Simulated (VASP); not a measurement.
## Native point defects of HfB2

Wanted: a map of the native defects of HfB2, all in one supercell and at one level. The start is a cell from a database of measured crystal structures.

Method: LDA; plane waves and PAW (Hf, B), in the first sound run; inputs show where later runs differ, in VASP 6.6.1.

Report form: the programs' logs are mostly left out.

## 1. The host crystal

It takes space group P6/mmm (No. 191, hexagonal). The conventional cell has a = 3.140 Å, b = 3.140 Å, c = 3.480 Å, α = 90.00°, β = 90.00°, γ = 120.00°. Hf has 12 B at 2.51 Å nearest. Nearest to B lie 3 B at 1.81 Å and 6 Hf at 2.51 Å. Farther neighbours are not listed.

Coordinates:

```cif
data_structure
_symmetry_space_group_name_H-M 'P6/mmm'
_symmetry_Int_Tables_number 191
_cell_length_a 3.1400
_cell_length_b 3.1400
_cell_length_c 3.4800
_cell_angle_alpha 90.000
_cell_angle_beta 90.000
_cell_angle_gamma 120.000
_cell_volume 29.71
loop_
_atom_site_label
_atom_site_type_symbol
_atom_site_symmetry_multiplicity
_atom_site_Wyckoff_symbol
_atom_site_fract_x
_atom_site_fract_y
_atom_site_fract_z
_atom_site_occupancy
Hf1 Hf 1 a 0.00000 0.00000 0.00000 1
B1 B 2 d 0.66667 0.33333 0.50000 1
```

## 2. Relaxing the host crystal

First cell and atoms are relaxed at a raised cutoff, so that later runs start from this functional's own cell.

INCAR reads:

```
SYSTEM = HfB2
PREC = Accurate
ENCUT = 420
EDIFF = 1E-06
NELM = 120
ISMEAR = 0
SIGMA = 0.05
LREAL = .FALSE.
ALGO = Normal
GGA = CA
NBANDS = 11
LASPH = .TRUE.
LORBIT = 11
LWAVE = .FALSE.
LCHARG = .FALSE.
KPAR = 8
IBRION = 2
NSW = 40
ISIF = 3
EDIFFG = -0.02
POTIM = 0.4
```

POSCAR reads:

```
HfB2
1.0
    3.1400000000      0.0000000000      0.0000000000
   -1.5700000000      2.7193197679      0.0000000000
    0.0000000000      0.0000000000      3.4800000000
Hf B
1 2
Direct
    0.0000000000      0.0000000000      0.0000000000
    0.6666666667      0.3333333333      0.5000000000
    0.3333333333      0.6666666667      0.5000000000
```

KPOINTS reads:

```
Automatic mesh
0
Gamma
7 7 6
0 0 0
```

The projector-augmented-wave data sets are Hf and B (LDA family, release 64).

On the command line:

```
> mpirun -np 8 vasp_std
```

Elapsed: 5 s, on 8 MPI ranks of Intel Xeon 6975P-C (Granite Rapids), shared host; peak memory 1.1 GiB; 29 s of CPU time.

The k-mesh is coarse for a metal. The data set Hf keeps the semicore shell frozen, which is cheaper and a little less accurate. The run keeps the 24 symmetry operations of its start, so it cannot find a distortion of lower symmetry.

Relaxation path:

```
step  energy less that of the first step (eV)  largest force (eV/Å)  pressure (GPa)  volume (Å³)
   1                                   0.0000                0.0000           -9.52        29.71
   2                                  -0.0026                0.0000           10.22        27.74
   3                                  -0.0318                0.0000           -0.05        28.68
   4                                  -0.0317                0.0000            0.15        28.66
   5                                  -0.0319                0.0000            0.16        28.66
```

```
conventional cell, symmetrised  before  after  change
                         a (Å)   3.140  3.105  -1.1 %
                         b (Å)   3.140  3.105  -1.1 %
                         c (Å)   3.480  3.433  -1.3 %
              volume (Å³/atom)    9.90   9.55  -3.6 %
```

Final coordinates:

```xyz
3
Lattice="3.1046 0.0000 0.0000 -1.5523 2.6886 0.0000 0.0000 0.0000 3.4334" Properties=species:S:1:pos:R:3 pbc="T T T"
Hf    0.0000    0.0000    0.0000
B     1.5523    0.8962    1.7167
B     0.0000    1.7924    1.7167
```

Numbers from this step:

- electronic cycles: 30
- electrons: 10
- free energy (TOTEN): -29.03 eV
- energy at zero smearing: -29.03 eV
- Fermi energy: 8.091 eV
- metallic: yes

The run ended after 5 ionic steps, 0.032 eV below its first step, once forces and stress met EDIFFG = -0.02.

## 3. The supercell without the defect

System of this step: HfB2. The cell holds 54 atoms: 18 Hf and 36 B. Cell: a = 9.314 Å, b = 9.314 Å, c = 6.867 Å, α = 90.0°, β = 90.0°, γ = 120.0°. It derives from HfB2.

The same cell, mesh and cutoff without the defect give the energy to subtract and, in a gapped host, the band edges to count from, so that most errors cancel.

INCAR reads:

```
SYSTEM = HfB2
PREC = Normal
ENCUT = 320
EDIFF = 1E-05
NELM = 120
ISMEAR = 1
SIGMA = 0.2
LREAL = Auto
ALGO = Fast
GGA = CA
NBANDS = 128
LASPH = .TRUE.
LORBIT = 11
LWAVE = .FALSE.
LCHARG = .FALSE.
KPAR = 4
NCORE = 2
```

POSCAR reads:

```
HfB2
1.0
    9.3136579155      0.0000000000      0.0000000000
   -4.6568289576      8.0658643569      0.0000000000
    0.0000000000      0.0000000000      6.8667089376
Hf B
18 36
Direct
    0.0000000000      0.0000000000      0.0000000000
    0.0000000000      0.0000000000      0.5000000000
    0.0000000000      0.3333333333      0.0000000000
    0.0000000000      0.3333333333      0.5000000000
    0.0000000000      0.6666666667      0.0000000000
    0.0000000000      0.6666666667      0.5000000000
    0.3333333333      0.0000000000      0.0000000000
    0.3333333333      0.0000000000      0.5000000000
    0.3333333333      0.3333333333      0.0000000000
    0.3333333333      0.3333333333      0.5000000000
    0.3333333333      0.6666666667      0.0000000000
    0.3333333333      0.6666666667      0.5000000000
    0.6666666667      0.0000000000      0.0000000000
    0.6666666667      0.0000000000      0.5000000000
    0.6666666667      0.3333333333      0.0000000000
    0.6666666667      0.3333333333      0.5000000000
    0.6666666667      0.6666666667      0.0000000000
    0.6666666667      0.6666666667      0.5000000000
    0.2222222222      0.1111111111      0.2500000000
    0.2222222222      0.1111111111      0.7500000000
    0.2222222222      0.4444444444      0.2500000000
    0.2222222222      0.4444444444      0.7500000000
    0.2222222222      0.7777777778      0.2500000000
    0.2222222222      0.7777777778      0.7500000000
    0.5555555556      0.1111111111      0.2500000000
    0.5555555556      0.1111111111      0.7500000000
    0.5555555556      0.4444444444      0.2500000000
    0.5555555556      0.4444444444      0.7500000000
    0.5555555556      0.7777777778      0.2500000000
    0.5555555556      0.7777777778      0.7500000000
    0.8888888889      0.1111111111      0.2500000000
    0.8888888889      0.1111111111      0.7500000000
    0.8888888889      0.4444444444      0.2500000000
    0.8888888889      0.4444444444      0.7500000000
    0.8888888889      0.7777777778      0.2500000000
    0.8888888889      0.7777777778      0.7500000000
    0.1111111111      0.2222222222      0.2500000000
    0.1111111111      0.2222222222      0.7500000000
    0.1111111111      0.5555555556      0.2500000000
    0.1111111111      0.5555555556      0.7500000000
    0.1111111111      0.8888888889      0.2500000000
    0.1111111111      0.8888888889      0.7500000000
    0.4444444444      0.2222222222      0.2500000000
    0.4444444444      0.2222222222      0.7500000000
    0.4444444444      0.5555555556      0.2500000000
    0.4444444444      0.5555555556      0.7500000000
    0.4444444444      0.8888888889      0.2500000000
    0.4444444444      0.8888888889      0.7500000000
    0.7777777778      0.2222222222      0.2500000000
    0.7777777778      0.2222222222      0.7500000000
    0.7777777778      0.5555555556      0.2500000000
    0.7777777778      0.5555555556      0.7500000000
    0.7777777778      0.8888888889      0.2500000000
    0.7777777778      0.8888888889      0.7500000000
```

KPOINTS reads:

```
Automatic mesh
0
Gamma
3 3 4
0 0 0
```

On the command line:

```
> mpirun -np 8 vasp_std
```

Run time: 45 s. Hardware: 8 MPI ranks; peak memory 1.7 GiB.

Numbers from this step:

* electronic cycles: 18
* electrons: 180
* free energy (TOTEN): -522.1800 eV
* energy at zero smearing: -522.1742 eV
* Fermi energy: 8.294 eV

The host is treated as a metal, as its relaxation found a gap under 0.3 eV or none, and only the neutral defect is run.

## 4. Reference B

This step: LDA; plane waves and PAW (B) (VASP 6.6.1).

System of this step: B. Symmetry: R-3m, No. 166, trigonal system. Conventional cell: a = 4.898 Å, b = 4.898 Å, c = 12.524 Å, α = 90.00°, β = 90.00°, γ = 120.00°. Nearest to B lie 6 B at 1.67 to 1.80 Å. Nearest to B lie 5 B at 1.77 to 1.80 Å.

The reference for B is its crystal, relaxed at the cutoff of the large cell.

INCAR reads:

```
SYSTEM = B
PREC = Normal
ENCUT = 320
EDIFF = 1E-05
NELM = 120
ISMEAR = 0
SIGMA = 0.1
LREAL = Auto
ALGO = Fast
GGA = CA
NBANDS = 30
LORBIT = 11
LWAVE = .FALSE.
LCHARG = .FALSE.
KPAR = 8
LASPH = .TRUE.
IBRION = 2
NSW = 25
ISIF = 3
EDIFFG = -0.02
POTIM = 0.4
```

POSCAR reads:

```
B
1.0
    2.4491963929      1.4140441968      4.1747204365
   -2.4491963929      1.4140441968      4.1747204365
    0.0000000000     -2.8280883935      4.1747204365
B
12
Direct
    0.0099700400      0.6542851200      0.0099700400
    0.0099700400      0.0099700400      0.6542851200
    0.6542851200      0.0099700400      0.0099700400
    0.3457148800      0.9900299600      0.9900299600
    0.9900299600      0.3457148800      0.9900299600
    0.9900299600      0.9900299600      0.3457148800
    0.2205655700      0.6316348300      0.2205655700
    0.2205655700      0.2205655700      0.6316348300
    0.6316348300      0.2205655700      0.2205655700
    0.3683651700      0.7794344300      0.7794344300
    0.7794344300      0.3683651700      0.7794344300
    0.7794344300      0.7794344300      0.3683651700
```

KPOINTS reads:

```
Automatic mesh
0
Gamma
7 7 7
0 0 0
```

The projector-augmented-wave data sets are B (LDA family, release 64).

On the command line:

```
> mpirun -np 8 vasp_std
```

The job ended after 18 s (8 MPI ranks; peak memory 1.2 GiB; 1.8 min of CPU time).

The gap is read on the k-mesh alone, so it is an upper bound where the band edges lie off the mesh. The run keeps the 12 symmetry operations of its start, so it cannot find a distortion of lower symmetry.

Relaxation path:

```
step  energy less that of the first step (eV)  largest force (eV/Å)  pressure (GPa)  volume (Å³)
   1                                   0.0000                0.1787           -9.15        86.75
   2                                  -0.0714                0.4216            3.65        82.67
   3                                  -0.0877                0.2732           -0.40        83.86
   4                                  -0.0972                0.1523            0.23        83.31
   5                                  -0.0976                0.1001            0.11        83.40
   6                                  -0.0988                0.0590           -0.05        83.36
   7                                  -0.0990                0.0319            0.00        83.37
   8                                  -0.0991                0.0038            0.00        83.37
```

```
conventional cell, symmetrised  before   after  change
                         a (Å)   4.898   4.832  -1.4 %
                         b (Å)   4.898   4.832  -1.4 %
                         c (Å)  12.524  12.370  -1.2 %
              volume (Å³/atom)    7.23    6.95  -3.9 %
```

Final coordinates:

```xyz
12
Lattice="2.4159 1.3948 4.1234 -2.4159 1.3948 4.1234 0.0000 -2.7896 4.1234" Properties=species:S:1:pos:R:3 pbc="T T T"
B    -1.5548    0.8976    2.7843
B     0.0000   -1.7953    2.7843
B     1.5548    0.8976    2.7843
B    -1.5548   -0.8976    9.5859
B     1.5548   -0.8976    9.5859
B     0.0000    1.7953    9.5859
B    -0.9853    0.5689    4.4251
B     0.0000   -1.1377    4.4251
B     0.9853    0.5689    4.4251
B    -0.9853   -0.5689    7.9452
B     0.9853   -0.5689    7.9452
B     0.0000    1.1377    7.9452
```

Numbers from this step:

```yaml
electronic_cycles: 41
electrons: 36
free_energy_toten: -89.5545 eV
fermi_energy: 6.859 eV
metallic: no
gap_on_the_k_mesh: 1.352 eV
least_direct_gap_on_the_k_mesh: 1.684 eV
```

The run ended after 8 ionic steps, 0.099 eV below its first step, once forces and stress met EDIFFG = -0.02.

Energy at zero smearing: -89.55452 eV.

## 5. Reference Hf

This step: LDA; plane waves and PAW (Hf) (VASP 6.6.1).

System of this step: Hf. It takes space group P6_3/mmc (No. 194, hexagonal). The conventional cell has a = 3.200 Å, b = 3.200 Å, c = 5.062 Å, α = 90.00°, β = 90.00°, γ = 120.00°. Hf has 12 Hf at 3.13 to 3.20 Å nearest.

The reference for Hf is its crystal, relaxed at the cutoff of the large cell.

INCAR reads:

```
SYSTEM = Hf
PREC = Normal
ENCUT = 320
EDIFF = 1E-05
NELM = 120
ISMEAR = 1
SIGMA = 0.1
LREAL = Auto
ALGO = Fast
GGA = CA
NBANDS = 10
LASPH = .TRUE.
LORBIT = 11
LWAVE = .FALSE.
LCHARG = .FALSE.
KPAR = 8
IBRION = 2
NSW = 25
ISIF = 3
EDIFFG = -0.02
POTIM = 0.4
```

POSCAR reads:

```
Hf
1.0
    3.2000000000      0.0000000000      0.0000000000
   -1.6000000000      2.7712812921      0.0000000000
    0.0000000000      0.0000000000      5.0624000000
Hf
2
Direct
    0.0000000000      0.0000000000      0.0000000000
    0.3333333333      0.6666666667      0.5000000000
```

KPOINTS reads:

```
Automatic mesh
0
Gamma
10 10 5
0 0 0
```

The projector-augmented-wave data sets are Hf (LDA family, release 64).

On the command line:

```
> mpirun -np 8 vasp_std
```

Elapsed: 3.6 s, on 8 MPI ranks; peak memory 0.89 GiB.

The steps of the relaxation:

```
step  energy less that of the first step (eV)  largest force (eV/Å)  pressure (GPa)  volume (Å³)
   1                                   0.0000                0.0000           -9.00        44.89
   2                                  -0.0249                0.0000            9.85        38.65
   3                                  -0.1054                0.0000           -0.15        41.42
   4                                  -0.1054                0.0000            0.06        41.35
```

```
conventional cell, symmetrised  before  after  change
                         a (Å)   3.200  3.116  -2.6 %
                         b (Å)   3.200  3.116  -2.6 %
                         c (Å)   5.062  4.919  -2.8 %
              volume (Å³/atom)   22.45  20.68  -7.9 %
```

Final coordinates:

```xyz
2
Lattice="3.1156 0.0000 0.0000 -1.5578 2.6982 0.0000 0.0000 0.0000 4.9189" Properties=species:S:1:pos:R:3 pbc="T T T"
Hf    0.0000    0.0000    0.0000
Hf    0.0000    1.7988    2.4594
```

Numbers from this step:

```yaml
electronic_cycles: 27
electrons: 8
free_energy_toten: -21.50 eV
energy_at_zero_smearing: -21.50 eV
fermi_energy: 5.780 eV
metallic: yes
```

The run ended after 4 ionic steps, 0.105 eV below its first step, once forces and stress met EDIFFG = -0.02.

Energy at zero smearing: -21.49814 eV.

## 6. The defect cell, 53 atoms, defect Hf vacancy

This step: LDA; plane waves and PAW (Hf, B) (VASP 6.6.1).

System of this step: Hf17B36. The cell holds 53 atoms: 17 Hf and 36 B. Cell: a = 9.314 Å, b = 9.314 Å, c = 6.867 Å, α = 90.0°, β = 90.0°, γ = 120.0°. It derives from HfB2. Nearest the centre at fractional (0.000, 0.000, 0.000): B30 at 2.48 Å, B31 at 2.48 Å, B40 at 2.48 Å, B41 at 2.48 Å, B34 at 2.48 Å, B36 at 2.48 Å, B35 at 2.48 Å, B37 at 2.48 Å.

The host is treated as a metal, since its gap is under 0.3 eV or closed. The run keeps 24 symmetry operations, which cuts the number of k-points but bars distortions that break them. The atoms relax at the host's fixed cell.

INCAR reads:

```
SYSTEM = Hf17B36
PREC = Normal
ENCUT = 320
EDIFF = 1E-05
NELM = 120
ISMEAR = 1
SIGMA = 0.2
LREAL = Auto
ALGO = Fast
GGA = CA
NBANDS = 128
LASPH = .TRUE.
LORBIT = 11
LWAVE = .FALSE.
LCHARG = .TRUE.
KPAR = 4
NCORE = 2
IBRION = 2
NSW = 50
ISIF = 2
EDIFFG = -0.03
POTIM = 0.4
MAXMIX = 40
ISYM = 2
```

POSCAR reads:

```
Hf17B36
1.0
    9.3136579155      0.0000000000      0.0000000000
   -4.6568289576      8.0658643569      0.0000000000
    0.0000000000      0.0000000000      6.8667089376
Hf B
17 36
Direct
    0.0000000000      0.0000000000      0.5000000000
    0.0000000000      0.3333333300      0.0000000000
    0.0000000000      0.3333333300      0.5000000000
    0.0000000000      0.6666666700      0.0000000000
    0.0000000000      0.6666666700      0.5000000000
    0.3333333300      0.0000000000      0.0000000000
    0.3333333300      0.0000000000      0.5000000000
    0.3333333300      0.3333333300      0.0000000000
    0.3333333300      0.3333333300      0.5000000000
    0.3333333300      0.6666666700      0.0000000000
    0.3333333300      0.6666666700      0.5000000000
    0.6666666700      0.0000000000      0.0000000000
    0.6666666700      0.0000000000      0.5000000000
    0.6666666700      0.3333333300      0.0000000000
    0.6666666700      0.3333333300      0.5000000000
    0.6666666700      0.6666666700      0.0000000000
    0.6666666700      0.6666666700      0.5000000000
    0.2222222200      0.1111111100      0.2500000000
    0.2222222200      0.1111111100      0.7500000000
    0.2222222200      0.4444444400      0.2500000000
    0.2222222200      0.4444444400      0.7500000000
    0.2222222200      0.7777777800      0.2500000000
    0.2222222200      0.7777777800      0.7500000000
    0.5555555600      0.1111111100      0.2500000000
    0.5555555600      0.1111111100      0.7500000000
    0.5555555600      0.4444444400      0.2500000000
    0.5555555600      0.4444444400      0.7500000000
    0.5555555600      0.7777777800      0.2500000000
    0.5555555600      0.7777777800      0.7500000000
    0.8888888900      0.1111111100      0.2500000000
    0.8888888900      0.1111111100      0.7500000000
    0.8888888900      0.4444444400      0.2500000000
    0.8888888900      0.4444444400      0.7500000000
    0.8888888900      0.7777777800      0.2500000000
    0.8888888900      0.7777777800      0.7500000000
    0.1111111100      0.2222222200      0.2500000000
    0.1111111100      0.2222222200      0.7500000000
    0.1111111100      0.5555555600      0.2500000000
    0.1111111100      0.5555555600      0.7500000000
    0.1111111100      0.8888888900      0.2500000000
    0.1111111100      0.8888888900      0.7500000000
    0.4444444400      0.2222222200      0.2500000000
    0.4444444400      0.2222222200      0.7500000000
    0.4444444400      0.5555555600      0.2500000000
    0.4444444400      0.5555555600      0.7500000000
    0.4444444400      0.8888888900      0.2500000000
    0.4444444400      0.8888888900      0.7500000000
    0.7777777800      0.2222222200      0.2500000000
    0.7777777800      0.2222222200      0.7500000000
    0.7777777800      0.5555555600      0.2500000000
    0.7777777800      0.5555555600      0.7500000000
    0.7777777800      0.8888888900      0.2500000000
    0.7777777800      0.8888888900      0.7500000000
```

KPOINTS reads:

```
Automatic mesh
0
Gamma
3 3 4
0 0 0
```

PAW data sets: Hf and B (LDA family, release 64).

On the command line:

```
> mpirun -np 8 vasp_std
```

Elapsed: 87 s, on 8 MPI ranks; peak memory 1.9 GiB.

The steps of the relaxation:

```
step  energy less that of the first step (eV)  largest force (eV/Å)
   1                                   0.0000                0.6232
   2                                  -0.0865                0.1337
   3                                  -0.0936                0.0827
   4                                  -0.0936                0.0859
   5                                  -0.0983                0.0258
```

The atoms that moved most (Å):

```
atom      dx      dy      dz  length
 Hf6  -0.031   0.000   0.000   0.031
Hf12   0.031   0.000   0.000   0.031
 Hf8  -0.016  -0.027   0.000   0.031
 Hf2   0.016  -0.027   0.000   0.031
Hf16   0.016   0.027   0.000   0.031
 Hf4  -0.016   0.027   0.000   0.031
 B52   0.015   0.008  -0.006   0.018
 B53   0.015   0.008   0.006   0.018
```

Numbers from this step:

```
electronic cycles       : 37
electrons               : 176
free energy (TOTEN)     : -505.8709 eV
energy at zero smearing : -505.8727 eV
Fermi energy            : 7.248 eV
```

Valence density in the ab plane at fractional z = 0.000, through the centre, with atoms of Hf within 0.45 Å of it. It is the smooth field of the valence electrons, not physical close to the nuclei.

Ten even steps from '0' (0.02 e/Å³) to '9' (0.25 e/Å³), each cell a mean:
```
00134688888777888888542100
01246898998777899997542100
23467888887877888887542111
34677887777777778877543223
57887887788877787887644444
89987888899987878998766667
78987789888987789878977788
88987798888977898888988898
89977898889877898889878988
88877899898777888998878998
77777889887777789877877898
77777787777777777777777777
78877787788777777788877777
89987888898877778999877778
88987788988987789889977788
88987898889977898889877898
88987898889877898889877987
88777788898778898998778998
65555578987877899877878897
43334467877777777777777765
22223467888877777788887643
10113467999987778999976431
00013468889987789988864310
00023578888877788888743100
```
Columns run along a (9.3 Å), rows up along b (9.3 Å). Atoms in or near the plane, at fractional coordinates: Hf at (0.00, 0.33), Hf at (0.00, 0.67), Hf at (0.33, 0.00), Hf at (0.33, 0.33), Hf at (0.33, 0.67), Hf at (0.67, 0.00), Hf at (0.67, 0.33), Hf at (0.67, 0.67).

The run ended after 5 ionic steps, 0.098 eV below its first step, once the forces on the free atoms met EDIFFG = -0.03.

The 12 first neighbours (B) lie 2.48 Å from the site in the perfect crystal and 2.47 Å on average after the relaxation (-0.7 %).

## 7. Energies of this defect, 53 atoms, defect vacancy, element Hf

This step: point defect, LDA; plane waves and PAW (VASP 6.6.1).

Derived from the runs above.

Numbers from this step:

```
formation energy of the neutral defect : 5.552 eV
host formation enthalpy                : -1.112 eV/atom
```

Formation energy:

```
formation energy (eV)  largest move (Å)
                5.552           0.03127
```

E_f is E(defect cell) less E(perfect cell), corrected for the atoms exchanged with their references.

References, in eV an atom: B -7.463 (crystal R-3m) and Hf -10.749 (crystal P6_3/mmc). They were run at the supercell's cutoff and functional, without U, and count each element from its own phase.

(Part 1 of 2 ends here.)

[Lines on the potential files, build, host, timing and source positions are cut from VASP's logs without a mark.]

[Logs are printed without paths, hosts, clocks, repeated set-up lines and the standing remarks that a program may print on its own settings, such as how far it seeks lower states.]

[Hosts, paths, dates, database ids (printed as entryN), source tags and the programs' standing remarks are cut or masked in the printed files.]

[Runs that stopped without an error message from VASP are left out.]

[In band tables of VASP the shares of atoms and orbitals are scaled to a sum of 1 inside the atoms' spheres.]
